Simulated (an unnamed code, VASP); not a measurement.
# Mg2Ge in two plane-wave programs, part 2 of 2

Aim: how closely do two programs agree when they are given the same cell, functional and k mesh?  The cell comes out of the VASP series on this material, whose earlier steps may have relaxed, scaled or displaced it; both programs get it as it stands.

VASP 6.6.1 and the unnamed code.

So far. Step 4 (Side by side): The walks stopped with 0.00 GPa left in the unnamed code and 0.01 GPa in VASP; each walk ends within a tolerance, so the volume difference is uncertain by about these residues over the bulk modulus, most in soft cells.

The database entry behind the starting cell differs from later determinations by our own check (0.1 to 0.3 % short, probably kX units), so it need not match the best structure at ambient conditions.

## Step 5: unnamed code: relaxation of cell and atoms, PBE

Level of this step: the unnamed code beside VASP: Kohn-Sham DFT, plane waves, PBE (unnamed code).

The relaxed volume is the usual yardstick between codes: its relative difference is about their pressure difference at one cell divided by the bulk modulus. The cell compared in this pair holds 66.81 Å³, against 61.66 Å³ for the pair before.

The input, input.yaml:

```yaml
crystal:
  lattice:
    - [0.0, 3.220576311, 3.220576311]
    - [3.220576311, 0.0, 3.220576311]
    - [3.220576311, 3.220576311, 0.0]
  atoms:
    - { symbol: Ge, position: [0.0, 0.0, 0.0] }
    - { symbol: Mg, position: [0.75, 0.75, 0.75] }
    - { symbol: Mg, position: [0.25, 0.25, 0.25] }
hamiltonian:
  xc: pbe
  pseudopotentials: { kind: paw }
kpoints:
  mp_grid: { grid: [10, 10, 10] }
scf:
  occupations: { method: methfessel_paxton, width: 0.15 }
relax:
  f_tol: 0.01
  max_steps: 60
  cell: { stress_tol: 0.05 }
output:
  forces: true
  stress: true
```

Command:

```sh
$ dft run input.yaml --threads 4 --pin off --max-ram 9216MiB --backend cpu --events-out ev --progress --plain --runs-dir out
```

Numbers of over 12 decimals in the logs are rounded to 6 here.

Log:

```text
[...]
Crystal: 3 atoms, lattice volume = 66.808 Å³
Basis set: ecut = 420 eV, 1291 PW (Γ), exchange–correlation on 64×64×64 points (8 copies of the dense FFT grid, shifted against one another)
Bands: 21, of which v1, the nominal top of the filled ones, is band 17 counted from 1 (16 counted from 0)
Symmetry: 48 space group operations
[...]
k-points: 47 of 1000
[...]
0.000000      -0.000000      -0.000813
  P = ⅓ Tr σ = -0.0008 GPa (-0.008 kbar)
--- Relaxed structure (3 steps of the walk, 3 accepted, 1 SCFs on fresh bases) ---
[...]
cell:  # Å, volume = 66.2033 Å³
    - [0, 3.210824, 3.210824]
    - [3.210824, 0, 3.210824]
    - [3.210824, 3.210824, 0]
  atoms:
    - { symbol: Ge, position: [0, 0, 0] }
    - { symbol: Mg, position: [0.75, 0.75, 0.75] }
    - { symbol: Mg, position: [0.25, 0.25, 0.25] }
[key lines of the parts left out:]
SCF converged after 4 iterations
Free energy (F): -8143.415420 eV
Fermi energy:    6.790450 eV
```

It took 3.1 s on 4 threads of Arm Neoverse V1, shared host; peak memory 0.39 GiB; 11 s of CPU time.

## Step 6: VASP: relaxation of cell and atoms, PBE

The same cell, functional, mesh and smearing now go to VASP, with its own data sets and cutoff.

The input, INCAR:

```
SYSTEM = Mg2Ge
PREC = Accurate
ENCUT = 450
EDIFF = 1E-06
NELM = 100
ISMEAR = 1
SIGMA = 0.15
LREAL = .FALSE.
ALGO = Normal
GGA = PE
NBANDS = 15
LORBIT = 11
LWAVE = .FALSE.
LCHARG = .FALSE.
KPAR = 4
IBRION = 2
NSW = 50
ISIF = 3
EDIFFG = -0.006
```

The input, POSCAR:

```
Mg2Ge
1.0
    0.0000000000      3.2205763110      3.2205763110
    3.2205763110      0.0000000000      3.2205763110
    3.2205763110      3.2205763110      0.0000000000
Ge Mg
1 2
Direct
    0.0000000000      0.0000000000      0.0000000000
    0.7500000000      0.7500000000      0.7500000000
    0.2500000000      0.2500000000      0.2500000000
```

The input, KPOINTS:

```
Automatic mesh
0
Gamma
10 10 10
0 0 0
```

PAW data sets: Ge_d and Mg (PBE family, release 64).

Command:

```sh
$ mpirun -np 4 vasp_std
```

Log:

```text
[banner, memory and clock lines left out]
running    4 mpi-ranks, on    1 nodes
[...]
LDA part: xc-table for (Slater+PW92), standard interpolation
 POSCAR, INCAR and KPOINTS ok, starting setup
[...]
entering main loop
       N       E                     dE             d eps       ncg     rms          rms(c)
DAV:   1     0.806381834364E+02    0.80638E+02   -0.82886E+03  1487   0.182E+03
DAV:   2     0.152628233045E+01   -0.79112E+02   -0.76270E+02  1529   0.405E+02
DAV:   3    -0.855203105778E+01   -0.10078E+02   -0.10034E+02  1795   0.894E+01
DAV:   4    -0.883083469092E+01   -0.27880E+00   -0.27877E+00  1648   0.154E+01
[...]
DAV:  10    -0.835958036304E+01   -0.21269E-04   -0.96174E-05  1655   0.623E-02    0.115E-02
DAV:  11    -0.835958934960E+01   -0.89866E-05   -0.18521E-05  1585   0.375E-02    0.407E-03
DAV:  12    -0.835958935678E+01   -0.71809E-08   -0.20495E-06  1459   0.176E-02
   1 F= -.83595894E+01 E0= -.83597545E+01  d E =-.835959E+01
[...]
N       E                     dE             d eps       ncg     rms          rms(c)
DAV:   1    -0.839372300992E+01   -0.34134E-01   -0.42317E-01  1781   0.105E+01    0.102E+00
DAV:   2    -0.836886753412E+01    0.24855E-01   -0.40427E-02  1718   0.321E+00    0.509E-01
DAV:   3    -0.836227095686E+01    0.65966E-02   -0.85300E-03  1739   0.126E+00    0.158E-01
DAV:   4    -0.836155800079E+01    0.71296E-03   -0.62703E-04  1739   0.362E-01    0.579E-02
DAV:   5    -0.836154220538E+01    0.15795E-04   -0.18411E-05  1790   0.400E-02    0.208E-02
DAV:   6    -0.836154315473E+01   -0.94935E-06   -0.24976E-06  1284   0.255E-02
   2 F= -.83615432E+01 E0= -.83616987E+01  d E =-.195380E-02
 trial-energy change:   -0.001954  1 .order   -0.002053   -0.004036   -0.000070
 step:   1.0207(harm=  1.0175)  dis= 0.00000  next Energy=    -8.361544 (dE=-0.195E-02)
 reached required accuracy - stopping structural energy minimisation
```

From OUTCAR (step 6):

```text
  Total       -0.0049874     -0.0049874     -0.0049874      0.0000000      0.0000000      0.0000000
  in kB       -0.1212899     -0.1212899     -0.1212899      0.0000000      0.0000000      0.0000000
  external PRESSURE =      -0.1212899 kB  Pullay stress =       0.0000000 kB

 POSITION                                       TOTAL-FORCE (eV/Angst)
 -----------------------------------------------------------------------------------
      3.20560      0.00000      3.20560         0.000000      0.000000      0.000000
      4.80839      4.80839      4.80839        -0.000000     -0.000000     -0.000000
      1.60280      1.60280      1.60280         0.000000      0.000000     -0.000000
 -----------------------------------------------------------------------------------
    total drift:                                0.000000     -0.000000      0.000000

  FREE ENERGIE OF THE ION-ELECTRON SYSTEM (eV)
  ---------------------------------------------------
  free  energy   TOTEN  =        -8.3615431547 eV

  energy  without entropy=       -8.3620097101  energy(sigma->0) =       -8.36169867

[... 2 parts as in an earlier step ...]

[... 2 further parts left out ...]
[key lines of the parts left out:]
E-fermi :   3.5027
```

## Step 7: Differences

What differs besides the data sets and the points named for the pairs above, as far as they apply: VASP leaves aspherical gradient terms in its spheres out (LASPH is not set), the unnamed code keeps them. Total energies have different zeros and are not compared.

The two programs side by side:

```tsv
quantity	unnamed code	VASP	difference
volume (Å³)	66.20	65.88	+0.49 %
edge a after relaxation, in the typed setting (Å)	4.541	4.533	+0.16 %
```

The walks stopped with 0.00 GPa left in the unnamed code and -0.01 GPa in VASP; each walk ends within a tolerance, so the volume difference is uncertain by about these residues over the bulk modulus, most in soft cells.

## Step 8: Summary of results

```
difference in volume (relaxation of cell and atoms, LDA) : 0.84 %
difference in volume (relaxation of cell and atoms, PBE) : 0.49 %
```

**Reading.** The difference in volume is 0.84 % (relaxation of cell and atoms, LDA), within the 1.2 % picked in this series as the mark of a large difference, as far as the stopping tolerances let one tell. Differences of this kind measure data sets and numerical settings, not the functional's error against experiment.

[Lines on the potential files, build, host, timing and source positions are cut from VASP's logs without a mark.]

[Logs are printed without paths, hosts, clocks, repeated set-up lines and the standing remarks that a program may print on its own settings, such as how far it seeks lower states.]

[Hosts, paths, dates, database ids (printed as entryN), source tags and the programs' standing remarks are cut or masked in the printed files.]
